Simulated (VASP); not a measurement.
**Li2Se: Li into a neighbouring Li vacancy**

How hard is this move in Li2Se: Li into a neighbouring Li vacancy? Both ends are relaxed first, then a band of images between them. The start is a cell from a database of measured crystal structures.

Calculated with VASP 6.6.1; PBEsol; plane waves and PAW (Se, Li).

Report form: the programs' logs are mostly left out.

**1. The host crystal**

Symmetry: Fm-3m, No. 225, cubic system. Conventional cell: a = 6.005 Å, b = 6.005 Å, c = 6.005 Å, α = 90.00°, β = 90.00°, γ = 90.00°. Nearest to Se lie 8 Li at 2.60 Å. Nearest to Li lie 4 Se at 2.60 Å. Farther neighbours and most contacts between anions are not listed.

As a file:

```xyz
3
Lattice="0.0000 3.0025 3.0025 3.0025 0.0000 3.0025 3.0025 3.0025 0.0000" Properties=species:S:1:pos:R:3 pbc="T T T"
Se    0.0000    0.0000    0.0000
Li    4.5038    4.5038    4.5038
Li    1.5012    1.5012    1.5012
```

**2. Relax the host**

The later steps need the crystal at this functional's own lattice; a raised cutoff keeps the stress reliable while the cell changes.

INCAR reads:

```
SYSTEM = Li2Se
PREC = Accurate
ENCUT = 350
EDIFF = 1E-06
NELM = 120
ISMEAR = 0
SIGMA = 0.1
LREAL = .FALSE.
ALGO = Normal
GGA = PS
NBANDS = 10
LORBIT = 11
LWAVE = .FALSE.
LCHARG = .FALSE.
KPAR = 6
IBRION = 2
NSW = 40
ISIF = 3
EDIFFG = -0.02
POTIM = 0.4
```

POSCAR reads:

```
Li2Se
1.0
    0.0000000000      3.0025000000      3.0025000000
    3.0025000000      0.0000000000      3.0025000000
    3.0025000000      3.0025000000      0.0000000000
Se Li
1 2
Direct
    0.0000000000      0.0000000000      0.0000000000
    0.7500000000      0.7500000000      0.7500000000
    0.2500000000      0.2500000000      0.2500000000
```

KPOINTS reads:

```
Automatic mesh
0
Gamma
6 6 6
0 0 0
```

The projector-augmented-wave data sets are Se and Li (PBE family, release 64).

The run is started by

```bash
> mpirun -np 6 vasp_std
```

Run time: 5 s. Hardware: 6 MPI ranks of AMD EPYC 7R43, shared host; peak memory 0.72 GiB.

The gap is read on the k-mesh alone, so it is an upper bound where the band edges lie off the mesh. The PAW data sets were made with PBE, which is usual practice but a small mismatch for other functionals. The run keeps the 48 symmetry operations of its start, so it cannot find a distortion of lower symmetry.

Step by step:

```
step  energy less that of the first step (eV)  largest force (eV/Å)  pressure (GPa)  volume (Å³)
   1                                   0.0000                0.0000           -0.76        54.14
   2                                  -0.0021                0.0000           -0.45        53.60
   3                                  -0.0030                0.0000           -0.15        53.15
```

```csv
"conventional cell, symmetrised",before,after,change
a (Å),6.005,5.968,-0.6 %
b (Å),6.005,5.968,-0.6 %
c (Å),6.005,5.968,-0.6 %
volume (Å³/atom),18.05,17.72,-1.8 %
```

The relaxed structure:

```cif
data_structure
_symmetry_space_group_name_H-M 'P 1'
_symmetry_Int_Tables_number 1
_cell_length_a 4.2202
_cell_length_b 4.2202
_cell_length_c 4.2202
_cell_angle_alpha 60.000
_cell_angle_beta 60.000
_cell_angle_gamma 60.000
_cell_volume 53.15
loop_
_atom_site_label
_atom_site_type_symbol
_atom_site_fract_x
_atom_site_fract_y
_atom_site_fract_z
_atom_site_occupancy
Se1 Se 0.00000 0.00000 0.00000 1
Li2 Li 0.75000 0.75000 0.75000 1
Li3 Li 0.25000 0.25000 0.25000 1
```

This step gave:

- electronic cycles: 24
- electrons: 8
- free energy (TOTEN): -11.53 eV
- Fermi energy: 1.272 eV
- metallic: no
- gap on the k-mesh: 2.824 eV
- least direct gap on the k-mesh: 3.322 eV

The run ended after 3 ionic steps, 0.003 eV below its first step, once forces and stress met EDIFFG = -0.02.

**3. Relax the start**

System of this step: Li23Se12. The cell holds 35 atoms: 12 Se and 23 Li. Cell: a = 8.440 Å, b = 8.440 Å, c = 12.660 Å, α = 60.0°, β = 60.0°, γ = 60.0°. It derives from Li2Se. Nearest the centre at fractional (0.250, 0.250, 0.333): Li25 at 1.49 Å, Se5 at 2.10 Å, Se8 at 2.13 Å, Li18 at 3.33 Å, Li28 at 3.33 Å, Li15 at 3.34 Å, Li31 at 3.34 Å, Li30 at 3.34 Å. The cell carries charge −1.

A path needs two true minima; the start is relaxed with symmetry off.

This cell carries charge -1, set by NELECT and balanced by a uniform background.

INCAR reads:

```
SYSTEM = Li23Se12
PREC = Normal
ENCUT = 280
EDIFF = 1E-05
NELM = 120
ISMEAR = 0
SIGMA = 0.05
LREAL = Auto
ALGO = Fast
GGA = PS
NELECT = 96
NBANDS = 72
LORBIT = 11
LWAVE = .FALSE.
LCHARG = .FALSE.
NCORE = 6
IBRION = 2
NSW = 60
ISIF = 2
EDIFFG = -0.05
POTIM = 0.4
MAXMIX = 40
ISYM = 0
```

POSCAR reads:

```
Li23Se12
1.0
    0.0000000000      5.9681962232      5.9681962232
    5.9681962232      0.0000000000      5.9681962232
    8.9522943348      8.9522943348      0.0000000000
Se Li
12 23
Direct
    0.0013512810     -0.0002439546      0.0009346936
    0.0044483921     -0.0029525479      0.3323903617
    0.0024842409     -0.0012625237      0.6663087612
    0.0004708336      0.5013612542     -0.0002503920
    0.0001531867      0.4982311851      0.3328672576
   -0.0014268647      0.5004468140      0.6677066516
    0.5008928299     -0.0008655447     -0.0011698039
    0.5043168672     -0.0009432371      0.3333464435
    0.5010847116     -0.0016703897      0.6617233489
    0.5014295028      0.4992987639     -0.0004757097
    0.4939555196      0.5047790897      0.3348786612
    0.4987718144      0.5034501747      0.6689302331
    0.3733804084      0.3771807821      0.5807311554
    0.3716160751      0.3760943666      0.9161806334
    0.3733730798      0.8762976081      0.2489739777
    0.3740513240      0.8742520439      0.5840452859
    0.3760359364      0.8750392571      0.9179669666
    0.8767567159      0.3715629104      0.2504634142
    0.8732633265      0.3798011411      0.5820966738
    0.8724153247      0.3765327679      0.9155999984
    0.8737207206      0.8729878725      0.2514622863
    0.8764078089      0.8720280682      0.5828406787
    0.8731153879      0.8713593669      0.9196198901
    0.1261271949      0.1228757641      0.0853178100
    0.1280436414      0.1228056822      0.4163181334
    0.1204376214      0.1245966629      0.7522703517
    0.1257364142      0.6268617706      0.0818463818
    0.1199404392      0.6260544543      0.4163962854
    0.1235853894      0.6242690935      0.7524617124
    0.6265331712      0.1250364968      0.0833066590
    0.6238026786      0.1258795425      0.4180378863
    0.6234312456      0.1190259251      0.7534044334
    0.6228993762      0.6223241423      0.0848074735
    0.6247961699      0.6280939657      0.4153475499
    0.6283738652      0.6257105971      0.7492456878
```

KPOINTS reads:

```
Automatic mesh
0
Gamma
2 2 1
0 0 0
```

The run is started by

```bash
> mpirun -np 6 vasp_std
```

The job ended after 65 s (6 MPI ranks; peak memory 0.63 GiB).

Relaxation path:

| step | energy less that of the first step (eV) | largest force (eV/Å) |
| --- | --- | --- |
| 1 | 0.0000 | 0.4431 |
| 2 | -0.0818 | 0.3734 |
| 3 | -0.2262 | 0.2240 |
| 4 | -0.2417 | 0.2084 |
| 5 | -0.2670 | 0.1544 |
| 6 | -0.2978 | 0.0757 |
| 7 | -0.3049 | 0.0549 |
| 8 | -0.3090 | 0.0767 |
| 9 | -0.3119 | 0.0246 |

The atoms that moved most (Å):

```
atom      dx      dy      dz  length
Li28  -0.170   0.022   0.035   0.175
Li31  -0.029  -0.170   0.013   0.173
Li27   0.008   0.170  -0.029   0.173
Li30   0.161  -0.002  -0.018   0.162
Li25   0.005  -0.028   0.151   0.154
Li33   0.008   0.003  -0.148   0.149
Se10  -0.050  -0.062   0.056   0.098
Li15   0.013   0.075  -0.004   0.076
```

Final coordinates:

```xyz
35
Lattice="0.0000 5.9682 5.9682 5.9682 0.0000 5.9682 8.9523 8.9523 0.0000" Properties=species:S:1:pos:R:3 pbc="T T T"
Se    0.0058    0.0080   -0.0110
Se    2.9787    2.9814    0.0044
Se    5.9666    5.9682   -0.0008
Se    2.9936    0.0071    2.9723
Se    6.0130    2.9560    2.9352
Se    8.9329    5.9602    2.9971
Se    0.0037    2.9930    2.9721
Se    2.9542    6.0137    2.9386
Se    5.9608    8.9301    3.0015
Se    2.9255    2.9262    6.0289
Se    6.0122    6.0094    5.9992
Se    8.9635    8.9608    5.9436
Li    7.4495    7.4453    4.5113
Li   10.4532   10.4562    4.4817
Li    7.4720    4.5322    7.4538
Li   10.4118    7.4526    7.4697
Li   13.4119   10.4448    7.4596
Li    4.5315    7.4698    7.4504
Li    7.4508   10.4118    7.4644
Li   10.4447   13.4118    7.4591
Li    7.4707    7.4706   10.3899
Li   10.4163   10.4146   10.4738
Li   13.4543   13.4554   10.4163
Li    1.5013    1.5032    1.4752
Li    4.4649    4.4636    1.6482
Li    7.4616    7.4600    1.4891
Li    4.4817    1.6530    4.4625
Li    7.2944    4.4654    4.4876
Li   10.4492    7.4647    4.4604
Li    1.6528    4.4835    4.4676
Li    4.4645    7.2956    4.4876
Li    7.4664   10.4479    4.4640
Li    4.4816    4.4801    7.2834
Li    7.4580    7.4562    7.4568
Li   10.4311   10.4292    7.4691
```

A gap read on the k-mesh alone can miss the band edges.

Numbers from this step:

* electronic cycles: 81
* electrons: 96
* free energy (TOTEN): -132.3893 eV
* Fermi energy: 1.082 eV
* gap on the k-mesh: 2.760 eV
* least direct gap on the k-mesh: 2.760 eV

The run ended after 9 ionic steps, 0.312 eV below its first step, once the forces on the free atoms met EDIFFG = -0.05.

**4. Relax the end**

The end state is relaxed in the same way, so that both ends share their errors.

This cell carries charge -1, set by NELECT and balanced by a uniform background.

INCAR is that of step 3.

POSCAR reads:

```
Li23Se12
1.0
    0.0000000000      5.9681962232      5.9681962232
    5.9681962232      0.0000000000      5.9681962232
    8.9522943348      8.9522943348      0.0000000000
Se Li
12 23
Direct
   -0.0046462436     -0.0004283839      0.0011410785
   -0.0042780786      0.0019706312      0.3359367518
    0.0008653768      0.0019902340      0.6656621236
   -0.0012311229      0.4988364975      0.0008514661
   -0.0014033476      0.5036348072      0.3319591738
   -0.0092404012      0.5009758297      0.6694206878
    0.5015584176     -0.0049126131      0.0046532221
    0.5016737772     -0.0044911162      0.3335332762
    0.5011559776      0.0006268126      0.6651182982
    0.5008489197      0.4985595003      0.0000548616
    0.4992869624      0.4975281568      0.3330941793
    0.4962747948      0.5000628110      0.6666393476
    0.3723793622      0.3774400069      0.5849616082
    0.3730548079      0.3761793480      0.9170232399
    0.3728183867      0.8732966984      0.2520853440
    0.3708448811      0.8756160967      0.5847843430
    0.3785810317      0.8768722081      0.9134068089
    0.8736558542      0.3691800906      0.2512537170
    0.8761133515      0.3730935669      0.5846007881
    0.8776155603      0.3747307156      0.9154401704
    0.8775434548      0.8731574855      0.2527109966
    0.8756600526      0.8740969978      0.5826118526
    0.8750589805      0.8755239961      0.9165602623
    0.1282266696      0.1198473238      0.0830356645
    0.3802415097      0.3741729765      0.2479304372
    0.1228819578      0.1239940822      0.7517720684
    0.1197545234      0.6264275905      0.0887968720
    0.1238470319      0.6209429144      0.4176296293
    0.1260029306      0.6281064203      0.7483057843
    0.6189148490      0.1312249004      0.0813329150
    0.6298510660      0.1207122730      0.4159116252
    0.6253600754      0.1307671703      0.7473803927
    0.6204558644      0.6307934750      0.0839839902
    0.6239680224      0.6217907063      0.4173019950
    0.6197514982      0.6292562964      0.7513337920
```

KPOINTS is that of step 3.

The run is started by

```bash
> mpirun -np 6 vasp_std
```

Elapsed: 59 s, on 6 MPI ranks; peak memory 0.65 GiB; 5.6 min of CPU time.

The steps of the relaxation:

```csv
step,energy less that of the first step (eV),largest force (eV/Å)
1,0.0000,0.4839
2,-0.0867,0.4203
3,-0.2363,0.2411
4,-0.2494,0.1991
5,-0.2773,0.1442
6,-0.3154,0.0908
7,-0.3155,0.0941
8,-0.3245,0.0636
9,-0.3295,0.0559
10,-0.3325,0.0339
```

The atoms that moved most (Å):

| atom | dx | dy | dz | length |
| --- | --- | --- | --- | --- |
| Li25 | 0.036 | -0.001 | -0.194 | 0.198 |
| Li18 | 0.032 | 0.165 | 0.019 | 0.169 |
| Li22 | 0.011 | -0.005 | 0.168 | 0.168 |
| Li16 | -0.020 | -0.160 | 0.026 | 0.163 |
| Li15 | 0.156 | 0.009 | 0.002 | 0.156 |
| Li19 | -0.152 | -0.027 | 0.004 | 0.154 |
| Se3 | 0.060 | 0.058 | -0.083 | 0.118 |
| Se2 | -0.079 | -0.038 | -0.032 | 0.093 |

Final coordinates:

```xyz
35
Lattice="0.0000 5.9682 5.9682 5.9682 0.0000 5.9682 8.9523 8.9523 0.0000" Properties=species:S:1:pos:R:3 pbc="T T T"
Se   -0.0055   -0.0105    0.0167
Se    2.9403    2.9437   -0.0453
Se    6.0312    6.0220   -0.0659
Se    2.9944    0.0194    2.9595
Se    5.9958    2.9413    3.0199
Se    8.9541    5.9542    2.9841
Se    0.0251    2.9899    2.9618
Se    2.9362    5.9986    3.0246
Se    5.9642    8.9434    2.9887
Se    2.9899    2.9817    5.9602
Se    5.9727    5.9730    5.9557
Se    8.9507    8.9384    5.9705
Li    7.4569    7.4471    4.4845
Li   10.4510   10.4388    4.4736
Li    7.6246    4.4910    7.4386
Li   10.4408    7.2889    7.4653
Li   13.4307   10.4361    7.4680
Li    4.4843    7.6287    7.4368
Li    7.3081   10.4358    7.4593
Li   10.4487   13.4215    7.4610
Li    7.4569    7.4658   10.4354
Li   10.4433   10.4365   10.6107
Li   13.4455   13.4394   10.4273
Li    1.5088    1.5079    1.4458
Li    4.4887    4.4879    4.3080
Li    7.4554    7.4458    1.4773
Li    4.5117    1.4986    4.4614
Li    7.4497    4.4225    4.4730
Li   10.4685    7.4575    4.4680
Li    1.5002    4.5077    4.4630
Li    4.4221    7.4527    4.4771
Li    7.4656   10.4558    4.4738
Li    4.5115    4.5027    7.4226
Li    7.4493    7.4511    7.5058
Li   10.4249   10.4137    7.4781
```

Numbers from this step:

* electronic cycles: 84
* free energy (TOTEN): -132.3889 eV
* Fermi energy: 1.077 eV
* gap on the k-mesh: 2.762 eV
* least direct gap on the k-mesh: 2.762 eV

The run ended after 10 ionic steps, 0.333 eV below its first step, once the forces on the free atoms met EDIFFG = -0.05.

[end of part 1 of 2]

[Lines on the potential files, build, host, timing and source positions are cut from VASP's logs without a mark.]

[Logs are printed without paths, hosts, clocks, repeated set-up lines and the standing remarks that a program may print on its own settings, such as how far it seeks lower states.]

[Hosts, paths, dates, database ids (printed as entryN), source tags and the programs' standing remarks are cut or masked in the printed files.]

[Runs that stopped without an error message from VASP are left out.]
